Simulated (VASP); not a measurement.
# ThS2 (Pnma) in VASP: electric field gradients with r2SCAN

Aim: the electric field gradients of ThS2 with r2SCAN.

All numbers are computed with VASP 6.6.1; they aren't measurements. Logs are shortened: lines on timing, memory, paths and dates and some standing lists are left out, and cuts for length are marked.

## 1. The cell of the first run

It takes space group Pnma (No. 62, orthorhombic). Conventional cell: a = 7.267 Å, b = 4.273 Å, c = 8.615 Å, α = 90.00°, β = 90.00°, γ = 90.00°. Within 3.7 Å of Th (site symmetry m) lie 9 S at 2.80 to 3.25 Å. Within 3.7 Å of S (site symmetry m) lie 4 Th at 2.80 to 2.86 Å and 8 S at 3.18 to 3.57 Å. S (site symmetry m) has 5 Th at 2.93 to 3.25 Å and 10 S at 3.32 to 3.91 Å within 4.0 Å.

## 2. Electric field gradients, r2SCAN

POSCAR

```
ThS2
1.0
    7.2670000000      0.0000000000      0.0000000000
    0.0000000000      4.2730000000      0.0000000000
    0.0000000000      0.0000000000      8.6150000000
Th S
4 8
Direct
    0.2496784857      0.2500000000      0.1187950852
    0.2503215143      0.7500000000      0.6187950852
    0.7496784857      0.2500000000      0.3812049148
    0.7503215143      0.7500000000      0.8812049148
    0.8605875970      0.2500000000      0.0697674126
    0.6394124030      0.7500000000      0.5697674126
    0.3605875970      0.2500000000      0.4302325874
    0.1394124030      0.7500000000      0.9302325874
    0.9709917881      0.2500000000      0.6655553634
    0.5290082119      0.7500000000      0.1655553634
    0.4709917881      0.2500000000      0.8344446366
    0.0290082119      0.7500000000      0.3344446366
```

INCAR.step1

```
SYSTEM = ThS2
PREC     = Accurate       ! precision mode
ENCUT    = 520            ! plane-wave cutoff, eV
ISMEAR   = -1             ! smearing method
SIGMA    = 0.02           ! smearing width, eV
LREAL    = .FALSE.        ! projectors in reciprocal space
LASPH    = .TRUE.         ! aspherical terms in the spheres
NELM     = 100            ! most SCF steps
NBANDS   = 60             ! bands
GGA      = PE             ! functional
ALGO     = Normal         ! electronic algorithm
EDIFF    = 1E-4           ! SCF threshold, eV
LWAVE    = .TRUE.         ! write WAVECAR
LCHARG   = .FALSE.        ! write CHGCAR
```

INCAR.step2

```
SYSTEM = ThS2
PREC     = Accurate       ! precision mode
ENCUT    = 520            ! plane-wave cutoff, eV
EDIFF    = 1E-8           ! SCF threshold, eV
ISMEAR   = -1             ! smearing method
SIGMA    = 0.02           ! smearing width, eV
LREAL    = .FALSE.        ! projectors in reciprocal space
LASPH    = .TRUE.         ! aspherical terms in the spheres
NELM     = 100            ! most SCF steps
ALGO     = Normal         ! electronic algorithm
ISIF     = 2              ! what is computed and relaxed
LWAVE    = .FALSE.        ! write WAVECAR
LCHARG   = .FALSE.        ! write CHGCAR
METAGGA  = R2SCAN         ! meta-GGA
LMIXTAU  = .TRUE.       
LEFG     = .TRUE.       
NBANDS   = 60             ! bands
ISTART   = 1
```

KPOINTS

```
Automatic mesh
0
G
  4 6 3
  0 0 0
```

Potentials or basis: VASP PAW PBE potentials, release 64 (Th, S).

On the command line:

```bash
cat potpaw_PBE.64/Th/POTCAR potpaw_PBE.64/S/POTCAR > POTCAR
cp INCAR.step1 INCAR
mpirun -np 1 vasp_std > vasp.out
cp INCAR.step2 INCAR
mpirun -np 1 vasp_std > vasp.out
```

OUTCAR:

```text
SYSTEM = ThS2
   PREC = Accurate
   ENCUT = 520
   EDIFF = 1E-8
   ISMEAR = -1
   LREAL = .FALSE.
   LASPH = .TRUE.
   NELM = 100
   ISIF = 2
   METAGGA = R2SCAN
   ISTART = 1

 ion  position               nearest neighbor table
   1  0.250  0.250  0.119-   8 2.80   8 2.80   7 2.80   5 2.86  11 2.93  10 2.97  10 2.97  12 3.25
                            12 3.25
   2  0.250  0.750  0.619-   7 2.80   7 2.80   8 2.80   6 2.86  12 2.93   9 2.97   9 2.97  11 3.25
                            11 3.25
   3  0.750  0.250  0.381-   6 2.80   6 2.80   5 2.80   7 2.86   9 2.93  12 2.97  12 2.97  10 3.25
                            10 3.25
   4  0.750  0.750  0.881-   5 2.80   5 2.80   6 2.80   8 2.86  10 2.93  11 2.97  11 2.97   9 3.25
                             9 3.25
   5  0.861  0.250  0.070-   4 2.80   4 2.80   3 2.80   1 2.86
   6  0.639  0.750  0.570-   3 2.80   3 2.80   4 2.80   2 2.86
   7  0.361  0.250  0.430-   2 2.80   2 2.80   1 2.80   3 2.86
   8  0.139  0.750  0.930-   1 2.80   1 2.80   2 2.80   4 2.86
   9  0.971  0.250  0.666-   3 2.93   2 2.97   2 2.97   4 3.25   4 3.25
  10  0.529  0.750  0.166-   4 2.93   1 2.97   1 2.97   3 3.25   3 3.25
  11  0.471  0.250  0.834-   1 2.93   4 2.97   4 2.97   2 3.25   2 3.25
  12  0.029  0.750  0.334-   2 2.93   3 2.97   3 2.97   1 3.25   1 3.25

  LATTYP: Found a simple orthorhombic cell.
 ALAT       =     4.2730000000
 B/A-ratio  =     1.7006786801
 C/A-ratio  =     2.0161479055

  Lattice vectors:

 A1 = (   0.0000000000,  -4.2730000000,   0.0000000000)
 A2 = (   7.2670000000,   0.0000000000,   0.0000000000)
 A3 = (   0.0000000000,   0.0000000000,   8.6150000000)

Analysis of symmetry for initial positions (statically):
=====================================================================
 Subroutine PRICEL returns:
 Original cell was already a primitive cell.

 Routine SETGRP: Setting up the symmetry group for a
 simple orthorhombic supercell.

 Subroutine GETGRP returns: Found  8 space group operations
 (whereof  2 operations were pure point group operations)
 out of a pool of  8 trial point group operations.

The static configuration has the point symmetry S_2 .
 The point group associated with its full space group is D_2h.

Analysis of symmetry for dynamics (positions and initial velocities):
=====================================================================
 Subroutine PRICEL returns:
 Original cell was already a primitive cell.

 Routine SETGRP: Setting up the symmetry group for a
 simple orthorhombic supercell.

 Subroutine GETGRP returns: Found  8 space group operations
 (whereof  2 operations were pure point group operations)
 out of a pool of  8 trial point group operations.

The dynamic configuration has the point symmetry S_2 .
 The point group associated with its full space group is D_2h.

 Subroutine INISYM returns: Found  8 space group operations
 (whereof  2 operations are pure point group operations),
 and found     1 'primitive' translations

----------------------------------------------------------------------------------------

                                     Primitive cell

  volume of cell :     267.5120

  direct lattice vectors                    reciprocal lattice vectors
     7.267000000  0.000000000  0.000000000     0.137608367  0.000000000  0.000000000
     0.000000000  4.273000000  0.000000000     0.000000000  0.234027615  0.000000000
     0.000000000  0.000000000  8.615000000     0.000000000  0.000000000  0.116076611

  length of vectors
     7.267000000  4.273000000  8.615000000     0.137608367  0.234027615  0.116076611

  position of ions in fractional coordinates (direct lattice)
     0.249678486  0.250000000  0.118795085
     0.250321514  0.750000000  0.618795085
     0.749678486  0.250000000  0.381204915
     0.750321514  0.750000000  0.881204915
     0.860587597  0.250000000  0.069767413
     0.639412403  0.750000000  0.569767413
     0.360587597  0.250000000  0.430232587
     0.139412403  0.750000000  0.930232587
     0.970991788  0.250000000  0.665555363
     0.529008212  0.750000000  0.165555363
     0.470991788  0.250000000  0.834444637
     0.029008212  0.750000000  0.334444637
[... 96 lines left out ...]
   PSTRESS=    0.0 pullay stress
   NELECT =      96.0000    total number of electrons
   NUPDOWN=      -1.0000    fix difference up-down
   EMIN   =  10.00;   EMAX   =-10.00  energy-range for DOS
   EFERMI =   0.00;   METHOD = LEGACY
   ISMEAR =    -1;   SIGMA  =   0.02  broadening in eV -4-tet -1-fermi 0-gaus
   EFERMI_NEDOS =   21; number of points for ismear=-14 and -15
   IALGO  =     38    algorithm
   IMIX   =      4    mixing-type and parameters
     AMIX     =   0.40;   BMIX     =  1.00
     AMIX_MAG =   1.60;   BMIX_MAG =  1.00
  volume/ion in A,a.u.               =      22.29       150.44
  Fermi-wavevector in a.u.,A,eV,Ry     =   1.163369  2.198449 18.414496  1.353427
  Thomas-Fermi vector in A             =   2.299919
   LORBIT       =      0    0 simple, 1 ext, 2 COOP (PROOUT), +10 PAW based schemes
   METAGGA = R2SCAN    functional components
   LHFCALC =     F    Hartree Fock is set to
   AEXX    =    0.0000 exact exchange contribution
   IVDW    =     0    specifies the selected vdW correction
   LEPSILON=     F    determine dielectric tensor
   LRPA    =     F    only Hartree local field effects (RPA)
 non-spin polarized calculation
  energy-cutoff  :      520.00
  volume of cell :      267.51
 maximum number of plane-waves:      7232
   NGX = 27   NGY = 15   NGZ = 33

 number of electron      95.9999996 magnetization

 Free energy of the ion-electron system (eV)
  ---------------------------------------------------
  ext. energy  EPLUGINS =         0.00000000
  ---------------------------------------------------
  free energy    TOTEN  =      -385.55540149 eV

  energy without entropy =     -385.55540149  energy(sigma->0) =     -385.55540149

 E-fermi :   6.7945     XC(G=0): -11.0719

 val. band max:        6.3269503899   @ k =   0.0000   0.0000   0.0000
 cond. band min:       7.6475486970   @ k =   0.0000   0.0000   0.0000
 fundamental gap:      1.3205983071
 Fermi energy:         6.7944545705

 k-point     1 :       0.0000    0.0000    0.0000
  band No.  band energies     occupation
      1     -33.8669      2.00000
      2     -33.8553      2.00000
      3     -33.8525      2.00000
      4     -33.8507      2.00000
      5     -12.1040      2.00000
      6     -11.8692      2.00000
[... 1501 lines left out ...]
     59       9.4668      0.00000
     60       9.4668      0.00000

------------------------ aborting loop because EDIFF is reached ----------------------------------------

  FORCE on cell =-STRESS in cart. coord.  units (eV):
  Direction    XX          YY          ZZ          XY          YZ          ZX
  --------------------------------------------------------------------------------------
  -------------------------------------------------------------------------------------
  Total        2.1275794      2.5382959      2.2387601      0.0000000      0.0000000      0.0000000
  in kB       12.7424528     15.2023072     13.4083333      0.0000000      0.0000000      0.0000000
  external PRESSURE =      13.7843644 kB  Pullay stress =       0.0000000 kB

 VOLUME and BASIS-vectors are now :
 -----------------------------------------------------------------------------
  energy-cutoff  :      520.00
  volume of cell :      267.51
      direct lattice vectors                 reciprocal lattice vectors
     7.267000000  0.000000000  0.000000000     0.137608367  0.000000000  0.000000000
     0.000000000  4.273000000  0.000000000     0.000000000  0.234027615  0.000000000
     0.000000000  0.000000000  8.615000000     0.000000000  0.000000000  0.116076611

 POSITION                                       TOTAL-FORCE (eV/Angst)
 -----------------------------------------------------------------------------------
      1.81441      1.06825      1.02342        -0.023342      0.000000     -0.020012
      1.81909      3.20475      5.33092         0.023342     -0.000000     -0.020012
      5.44791      1.06825      3.28408        -0.023342      0.000000      0.020012
      5.45259      3.20475      7.59158         0.023342     -0.000000      0.020012
      6.25389      1.06825      0.60105        -0.003822     -0.000000      0.016752
      4.64661      3.20475      4.90855         0.003822      0.000000      0.016752
      2.62039      1.06825      3.70645        -0.003822     -0.000000     -0.016752
      1.01311      3.20475      8.01395         0.003822     -0.000000     -0.016752
      7.05620      1.06825      5.73376         0.005600     -0.000000     -0.003633
      3.84430      3.20475      1.42626        -0.005600      0.000000     -0.003633
      3.42270      1.06825      7.18874         0.005600     -0.000000      0.003633
      0.21080      3.20475      2.88124        -0.005600      0.000000      0.003633
 -----------------------------------------------------------------------------------
    total drift:                                0.000000     -0.000000     -0.000000

  FREE ENERGIE OF THE ION-ELECTRON SYSTEM (eV)
  ---------------------------------------------------
  free  energy   TOTEN  =      -385.5554014944 eV

  energy  without entropy=     -385.5554014944  energy(sigma->0) =     -385.55540149

 Electric field gradients (V/A^2)
---------------------------------------------------------------------
 ion       V_xx      V_yy      V_zz      V_xy      V_xz      V_yz
---------------------------------------------------------------------
   1      35.067    39.773   -74.840     0.000  -147.308    -0.000
   2      35.067    39.773   -74.840     0.000   147.308     0.000
   3      35.067    39.773   -74.840     0.000   147.308     0.000
   4      35.067    39.773   -74.840     0.000  -147.308     0.000
   5      -1.218   -13.080    14.298     0.000    12.202     0.000
   6      -1.218   -13.080    14.298     0.000   -12.202     0.000
   7      -1.218   -13.080    14.298     0.000   -12.202    -0.000
   8      -1.218   -13.080    14.298    -0.000    12.202    -0.000
   9       5.546    11.917   -17.463    -0.000   -16.108     0.000
  10       5.546    11.917   -17.463    -0.000    16.108    -0.000
  11       5.546    11.917   -17.463     0.000    16.108    -0.000
  12       5.546    11.917   -17.463    -0.000   -16.108     0.000
---------------------------------------------------------------------

 Electric field gradients after diagonalization (V/A^2)
 (convention: |V_zz| > |V_xx| > |V_yy|)
----------------------------------------------------------------------
 ion       V_xx      V_yy      V_zz     asymmetry (V_yy - V_xx)/ V_zz
----------------------------------------------------------------------
   1     137.338    39.773  -177.111       0.551
   2     137.338    39.773  -177.111       0.551
   3     137.338    39.773  -177.111       0.551
   4     137.338    39.773  -177.111       0.551
   5     -13.080    -7.919    20.999       0.246
   6     -13.080    -7.919    20.999       0.246
   7     -13.080    -7.919    20.999       0.246
   8     -13.080    -7.919    20.999       0.246
   9      13.836    11.917   -25.753       0.075
  10      13.836    11.917   -25.753       0.075
  11      13.836    11.917   -25.753       0.075
  12      13.836    11.917   -25.753       0.075
----------------------------------------------------------------------

           NMR quadrupolar parameters

 Cq : quadrupolar parameter    Cq=e*Q*V_zz/h
 eta: asymmetry parameters     (V_yy - V_xx)/ V_zz
 Q  : nuclear electric quadrupole moment in mb (millibarn)
----------------------------------------------------------------------
 ion       Cq(MHz)       eta       Q (mb)
----------------------------------------------------------------------
   1      -0.428       0.551       1.000
   2      -0.428       0.551       1.000
   3      -0.428       0.551       1.000
   4      -0.428       0.551       1.000
   5       0.051       0.246       1.000
   6       0.051       0.246       1.000
   7       0.051       0.246       1.000
   8       0.051       0.246       1.000
   9      -0.062       0.075       1.000
  10      -0.062       0.075       1.000
  11      -0.062       0.075       1.000
  12      -0.062       0.075       1.000
----------------------------------------------------------------------
```

Run time: 23 min. Hardware: 1 thread of Intel Xeon 6975P-C (Granite Rapids), shared host; peak memory 0.55 GiB.

Results:

- Free energy: -385.5554 eV
- Pressure: 1.4 GPa
- Largest force: 0.031 eV/Å
- Band gap on the k mesh: 1.32 eV
- Largest electric field gradient by atom: Th -177.1; S +21.0, -25.8 (each value once) V/Å²

Forces on the atoms (eV/Å):
```
Th  -0.023  0.000 -0.020
Th   0.023  0.000 -0.020
Th  -0.023  0.000  0.020
Th   0.023  0.000  0.020
S   -0.004  0.000  0.017
S    0.004  0.000  0.017
S   -0.004  0.000 -0.017
S    0.004  0.000 -0.017
S    0.006  0.000 -0.004
S   -0.006  0.000 -0.004
S    0.006  0.000  0.004
S   -0.006  0.000  0.004
```

Electric field gradients, principal values (V/Å²):
| atom | least | middle | greatest (by size) |
| --- | --- | --- | --- |
| 1 Th | 39.773 | 137.338 | -177.111 |
| 2 Th | 39.773 | 137.338 | -177.111 |
| 3 Th | 39.773 | 137.338 | -177.111 |
| 4 Th | 39.773 | 137.338 | -177.111 |
| 5 S | -7.919 | -13.080 | 20.999 |
| 6 S | -7.919 | -13.080 | 20.999 |
| 7 S | -7.919 | -13.080 | 20.999 |
| 8 S | -7.919 | -13.080 | 20.999 |
| 9 S | 11.917 | 13.836 | -25.753 |
| 10 S | 11.917 | 13.836 | -25.753 |
| 11 S | 11.917 | 13.836 | -25.753 |
| 12 S | 11.917 | 13.836 | -25.753 |

Caveat: without QUAD_EFG the Cq values of the log hold for a quadrupole moment of 1 mb, not for the nuclei; the PAW data sets were made with another functional, which shifts forces and pressure a little; spin-orbit coupling is left out, which moves the levels of the heavy elements. A k mesh can miss the band edges.
